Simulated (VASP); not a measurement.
# SrMg (Pm-3m) in VASP: notebook, part 2 of 2

VASP 6.6.1. The steps go on from the part before.

## (3) Relaxation of cell and atoms, PBEsol, target pressure 1 GPa, at which the enthalpy is minimised

This run uses another cell than the first one, of 35.27 Å³/atom.

INCAR

```
SYSTEM = SrMg
PREC = Accurate ; ENCUT = 600
EDIFF = 1E-6 ; ISMEAR = -1
SIGMA = 0.1 ; LREAL = .False.
LASPH = .True. ; NELM = 80
ALGO = Normal ; ISIF = 3
LWAVE = .False. ; LCHARG = .False.
GGA = PS ; IBRION = 2
NSW = 100 ; EDIFFG = -0.002
PSTRESS = 10.0
```

KPOINTS

```
regular mesh
0
Gamma
  12 12 12
  0 0 0
```

POSCAR

```
SrMg
1.0
    4.1317823837      0.0000000000      0.0000000000
    0.0000000000      4.1317823837      0.0000000000
    0.0000000000      0.0000000000      4.1317823837
Sr Mg
1 1
Direct
    0.5000000000      0.5000000000      0.5000000000
    0.0000000000      0.0000000000      0.0000000000
```

Potentials or basis: VASP PAW PBE potentials, release 64 (Sr_sv, Mg).

Launch:

```bash
$ cat potpaw_PBE.64/Sr_sv/POTCAR potpaw_PBE.64/Mg/POTCAR > POTCAR
$ mpirun -np 1 vasp_std > vasp.out
```

OUTCAR:

```text
SYSTEM = SrMg
   PREC = Accurate
   ENCUT = 600
   EDIFF = 1E-6
   ISMEAR = -1
   LREAL = .False.
   LASPH = .True.
   NELM = 80
   ISIF = 3
   GGA = PS
   IBRION = 2
   NSW = 100
   EDIFFG = -0.002
   PSTRESS = 10.0

 ion  position               nearest neighbor table
   1  0.500  0.500  0.500-   2 3.58   2 3.58   2 3.58   2 3.58   2 3.58   2 3.58   2 3.58   2 3.58

   2  0.000  0.000  0.000-   1 3.58   1 3.58   1 3.58   1 3.58   1 3.58   1 3.58   1 3.58   1 3.58

  LATTYP: Found a simple cubic cell.
 ALAT       =     4.1317823837

  Lattice vectors:

 A1 = (   4.1317823837,   0.0000000000,   0.0000000000)
 A2 = (   0.0000000000,   4.1317823837,   0.0000000000)
 A3 = (   0.0000000000,   0.0000000000,   4.1317823837)

Analysis of symmetry for initial positions (statically):
=====================================================================
 Subroutine PRICEL returns:
 Original cell was already a primitive cell.

 Routine SETGRP: Setting up the symmetry group for a
 simple cubic supercell.

 Subroutine GETGRP returns: Found 48 space group operations
 (whereof 48 operations were pure point group operations)
 out of a pool of 48 trial point group operations.

The static configuration has the point symmetry O_h .

Analysis of symmetry for dynamics (positions and initial velocities):
=====================================================================
 Subroutine PRICEL returns:
 Original cell was already a primitive cell.

 Routine SETGRP: Setting up the symmetry group for a
 simple cubic supercell.

 Subroutine GETGRP returns: Found 48 space group operations
 (whereof 48 operations were pure point group operations)
 out of a pool of 48 trial point group operations.

The dynamic configuration has the point symmetry O_h .

 Subroutine INISYM returns: Found 48 space group operations
 (whereof 48 operations are pure point group operations),
 and found     1 'primitive' translations

----------------------------------------------------------------------------------------

                                     Primitive cell
[... 122 lines left out ...]
 conjugate gradient relaxation of ions
 non-spin polarized calculation
  energy-cutoff  :      600.00
  volume of cell :       70.54
 maximum number of plane-waves:      2375
 NGX is ok and might be reduce to    36
   NGX = 17   NGY = 17   NGZ = 17

--------------------------------------- Ionic step        1  -------------------------------------------

 number of electron      12.0000000 magnetization

 Free energy of the ion-electron system (eV)
  ---------------------------------------------------
  ext. energy  EPLUGINS =         0.00000000
  ---------------------------------------------------
  free energy    TOTEN  =        -3.71281447 eV

  energy without entropy =       -3.65365096  energy(sigma->0) =       -3.68323271

------------------------ aborting loop because EDIFF is reached ----------------------------------------

  FORCE on cell =-STRESS in cart. coord.  units (eV):
  Direction    XX          YY          ZZ          XY          YZ          ZX
  --------------------------------------------------------------------------------------
  -------------------------------------------------------------------------------------
  Total        0.0097959      0.0097959      0.0097959      0.0000000      0.0000000      0.0000000
  in kB        0.2225066      0.2225066      0.2225066      0.0000000      0.0000000      0.0000000
  external PRESSURE =      -9.7774934 kB  Pullay stress =      10.0000000 kB
[... 101 lines left out ...]
--------------------------------------- Ionic step        4  -------------------------------------------

 number of electron      12.0000000 magnetization

 Free energy of the ion-electron system (eV)
  ---------------------------------------------------
  ext. energy  EPLUGINS =         0.00000000
  ---------------------------------------------------
  free energy    TOTEN  =        -3.70341115 eV

  energy without entropy =       -3.64620746  energy(sigma->0) =       -3.67480931

 E-fermi :   2.1069     XC(G=0):  -8.2764

 val. band max:        2.1025865078   @ k =   0.5000   0.5000   0.0833
 cond. band min:       2.1079319273   @ k =   0.2500   0.1667   0.0000
 fundamental gap:      0.0053454195
 Fermi energy:         2.1068938180

 k-point     1 :       0.0000    0.0000    0.0000
  band No.  band energies     occupation
      1     -33.5927      2.00000
      2     -15.5688      2.00000
      3     -15.5688      2.00000
      4     -15.5688      2.00000
      5      -2.8449      2.00000
      6       2.8984      0.00073
      7       2.8984      0.00073
      8       6.0795      0.00000
      9       6.0795      0.00000
     10       6.0795      0.00000
[... 287 lines left out ...]
 k-point    24 :       0.4167    0.3333    0.0000
  band No.  band energies     occupation
      1     -33.5765      2.00000
      2     -15.7292      2.00000
      3     -15.6908      2.00000
      4     -15.5396      2.00000
      5      -0.4223      2.00000
      6       1.2518      1.99961
      7       2.4278      0.07769
      8       3.6979      0.00000
      9       5.0174      0.00000
     10       5.5549      0.00000

 [... further k-points ...]
[... 5 lines left out ...]
  --------------------------------------------------------------------------------------
  -------------------------------------------------------------------------------------
  Total        0.4191994      0.4191994      0.4191994      0.0000000      0.0000000      0.0000000
  in kB        9.9451824      9.9451824      9.9451824      0.0000000      0.0000000      0.0000000
  external PRESSURE =      -0.0548176 kB  Pullay stress =      10.0000000 kB
[... 21 lines left out ...]
  energy  without entropy=       -3.6462074641  energy(sigma->0) =       -3.67480931

  enthalpy is  TOTEN    =        -3.2819010899 eV   P V=        0.4215100602

 reached required accuracy - stopping structural energy minimisation
```

OSZICAR:

```text
N       E                     dE             d eps       ncg     rms          rms(c)
DAV:   1     0.512071318775E+02    0.51207E+02   -0.59912E+03  1688   0.109E+03
[... 28 lines left out ...]
DAV:   7    -0.370377671782E+01    0.18142E-06   -0.34048E-06  2150   0.115E-02
   3 F= -.32819044E+01 E0= -.32532839E+01  d E =-.934231E-02
       N       E                     dE             d eps       ncg     rms          rms(c)
DAV:   1    -0.370346150849E+01    0.31539E-03   -0.11909E-03  1744   0.286E-01    0.644E-02
DAV:   2    -0.370342518600E+01    0.36322E-04   -0.11799E-04  1892   0.103E-01    0.260E-02
DAV:   3    -0.370341070215E+01    0.14484E-04   -0.31149E-05  2480   0.365E-02    0.202E-02
DAV:   4    -0.370341115017E+01   -0.44802E-06   -0.50332E-06  2368   0.143E-02
   4 F= -.32819011E+01 E0= -.32532992E+01  d E =-.933903E-02
```

It took 2.1 min on 1 thread of AMD EPYC 9R45 (Zen 5), shared host; peak memory 0.25 GiB.

What came out:

```
Free energy                                                : -3.7034 eV
Relaxed volume                                             : 33.77 Å³/atom
Relaxed cell                                               : a = 4.072 Å, b = 4.072 Å, c = 4.072 Å, α = 90.00°, β = 90.00°, γ = 90.00°
Space group after relaxing (to 0.1 Å)                      : Pm-3m (No. 221)
Energy change on relaxing (the run minimises the enthalpy) : +4.7 meV/atom
Ionic steps                                                : 4
Pressure after relaxing                                    : 1.0 GPa
Band gap on the k mesh                                     : zero (bands 6 and 7 overlap by 1.41 eV)
```

The path:
| step | energy change (eV) | largest force (eV/Å) | pressure (GPa) | volume (Å³) |
| --- | --- | --- | --- | --- |
| 1 | 0.0000 | 0.0000 | 0.02 | 70.54 |
| 2 | 0.0049 | 0.0000 | 0.72 | 68.36 |
| 3 | 0.0090 | 0.0000 | 0.99 | 67.59 |
| 4 | 0.0094 | 0.0000 | 0.99 | 67.53 |

Final structure:
```yaml
crystal:
  lattice:
    - [4.07230, 0.00000, 0.00000]
    - [0.00000, 4.07230, 0.00000]
    - [0.00000, 0.00000, 4.07230]
  atoms:
    - { symbol: Sr, position: [0.50000, 0.50000, 0.50000] }
    - { symbol: Mg, position: [0.00000, 0.00000, 0.00000] }
```

Caveat: the cell is relaxed towards a set pressure, so the run minimises the enthalpy, not the energy; the PAW data sets were made with another functional, which shifts forces and pressure a little.

## (4) Relaxation of cell and atoms, PBEsol, target pressure 2 GPa, at which the enthalpy is minimised

This run uses another cell than the first one, of 35.27 Å³/atom.

INCAR

```
ALGO = Normal
EDIFF = 1E-6
EDIFFG = -0.002
ENCUT = 600
GGA = PS
IBRION = 2
ISIF = 3
ISMEAR = -1
LASPH = True
LCHARG = False
LREAL = False
LWAVE = False
NELM = 60
NSW = 100
PREC = Accurate
PSTRESS = 20.0
SIGMA = 0.1
```

KPOINTS

```
k-points
0
Gamma
  12 12 12
```

POSCAR is that of step 3.

Potentials or basis: VASP PAW PBE potentials, release 64 (Sr_sv, Mg).

Launch:

```bash
$ cat potpaw_PBE.64/Sr_sv/POTCAR potpaw_PBE.64/Mg/POTCAR > POTCAR
$ mpirun -np 1 vasp_std > vasp.out
```

OUTCAR:

```text
EDIFF = 1E-6
   EDIFFG = -0.002
   ENCUT = 600
   GGA = PS
   IBRION = 2
   ISIF = 3
   ISMEAR = -1
   LASPH = True
   LREAL = False
   NELM = 60
   NSW = 100
   PREC = Accurate
   PSTRESS = 20.0

 ion  position               nearest neighbor table
   1  0.500  0.500  0.500-   2 3.58   2 3.58   2 3.58   2 3.58   2 3.58   2 3.58   2 3.58   2 3.58

   2  0.000  0.000  0.000-   1 3.58   1 3.58   1 3.58   1 3.58   1 3.58   1 3.58   1 3.58   1 3.58

  LATTYP: Found a simple cubic cell.
 ALAT       =     4.1317823837

  Lattice vectors:

 A1 = (   4.1317823837,   0.0000000000,   0.0000000000)
 A2 = (   0.0000000000,   4.1317823837,   0.0000000000)
 A3 = (   0.0000000000,   0.0000000000,   4.1317823837)

Analysis of symmetry for initial positions (statically):
=====================================================================
 Subroutine PRICEL returns:
[... 373 lines left out ...]

 E-fermi :   2.2648     XC(G=0):  -8.4022

 val. band max:        2.2430745033   @ k =   0.5000   0.4167   0.1667
 cond. band min:       2.2698725111   @ k =   0.2500   0.1667   0.0000
 fundamental gap:      0.0267980078
 Fermi energy:         2.2648387178

 k-point     1 :       0.0000    0.0000    0.0000
  band No.  band energies     occupation
      1     -33.3557      2.00000
      2     -15.3316      2.00000
      3     -15.3316      2.00000
      4     -15.3316      2.00000
      5      -2.7723      2.00000
      6       3.0183      0.00107
      7       3.0183      0.00107
      8       6.3798      0.00000
      9       6.3798      0.00000
     10       6.3798      0.00000
[... 287 lines left out ...]
 k-point    24 :       0.4167    0.3333    0.0000
  band No.  band energies     occupation
      1     -33.3364      2.00000
      2     -15.5144      2.00000
      3     -15.4706      2.00000
      4     -15.2980      2.00000
      5      -0.2895      2.00000
      6       1.4061      1.99963
      7       2.6133      0.05949
      8       3.8894      0.00000
      9       5.2232      0.00000
     10       5.7705      0.00000

 [... further k-points ...]
[... 5 lines left out ...]
  --------------------------------------------------------------------------------------
  -------------------------------------------------------------------------------------
  Total        0.8094986      0.8094986      0.8094986      0.0000000      0.0000000      0.0000000
  in kB       19.9384778     19.9384778     19.9384778      0.0000000      0.0000000      0.0000000
  external PRESSURE =      -0.0615222 kB  Pullay stress =      20.0000000 kB
[... 21 lines left out ...]
  energy  without entropy=       -3.6249629107  energy(sigma->0) =       -3.65261007

  enthalpy is  TOTEN    =        -2.8682607922 eV   P V=        0.8119964326

 reached required accuracy - stopping structural energy minimisation
```

Run time: 3.8 min. Hardware: 1 thread of AMD EPYC 9R45 (Zen 5), shared host; peak memory 0.25 GiB.

What came out:

```yaml
Free_energy: -3.6803 eV
Relaxed_volume: 32.52 Å³/atom
Relaxed_cell: a = 4.022 Å, b = 4.022 Å, c = 4.022 Å, α = 90.00°, β = 90.00°, γ = 90.00°
Space_group_after_relaxing_to_0.1_Å: Pm-3m (No. 221)
Energy_change_on_relaxing_the_run_minimises_the_enthalpy: +16.3 meV/atom
Ionic_steps: 12
Pressure_after_relaxing: 2.0 GPa
Band_gap_on_the_k_mesh: zero (bands 6 and 7 overlap by 1.42 eV)
```

Step by step:
```tsv
step	energy change (eV)	largest force (eV/Å)	pressure (GPa)	volume (Å³)
1	0.0000	0.0000	0.02	70.54
2	0.0201	0.0000	1.53	66.18
3	0.0318	0.0000	1.97	65.11
4	0.0331	0.0000	2.02	65.01
5	0.0326	0.0000	2.02	65.05
6	0.0311	0.0000	1.95	65.17
7	0.0322	0.0000	1.99	65.08
8	0.0323	0.0000	1.98	65.07
9	0.0324	0.0000	1.98	65.06
10	0.0325	0.0000	1.98	65.05
11	0.0325	0.0000	1.99	65.05
12	0.0326	0.0000	1.99	65.05
```

Final structure:
```
CELL_PARAMETERS angstrom
4.02172 0.00000 0.00000
0.00000 4.02172 0.00000
0.00000 0.00000 4.02172
ATOMIC_POSITIONS crystal
Sr 0.50000 0.50000 0.50000
Mg 0.00000 0.00000 0.00000
```

Caveat: the cell is relaxed towards a set pressure, so the run minimises the enthalpy, not the energy; the PAW data sets were made with another functional, which shifts forces and pressure a little.

## (5) The runs side by side

```tsv
task	cell	cutoff (eV)	gap on the mesh (eV)	pressure (GPa)
single point	a = 4.070 Å, 2 atoms	520	none	1.1
relaxation of cell and atoms	relaxed to 1 GPa from a = 4.132 Å, 2 atoms	600	none	1.0
relaxation of cell and atoms	relaxed to 2 GPa from a = 4.132 Å, 2 atoms	600	none	2.0
```

Alike in all rows: level PBEsol; potentials or basis VASP PAW PBE potentials, release 64 (Sr_sv, Mg); no spin polarisation; k mesh 12 × 12 × 12; smearing fermi-dirac 0.1 eV.

Caveats: the PAW data sets were made with another functional, which shifts forces and pressure a little; the cell is relaxed towards a set pressure, so the run minimises the enthalpy, not the energy (at least some runs).

Total energies depend on the potentials used, so only differences within one code and one set of settings carry meaning.

The gap in the log of VASP goes by the Fermi energy; the results here count the filled bands.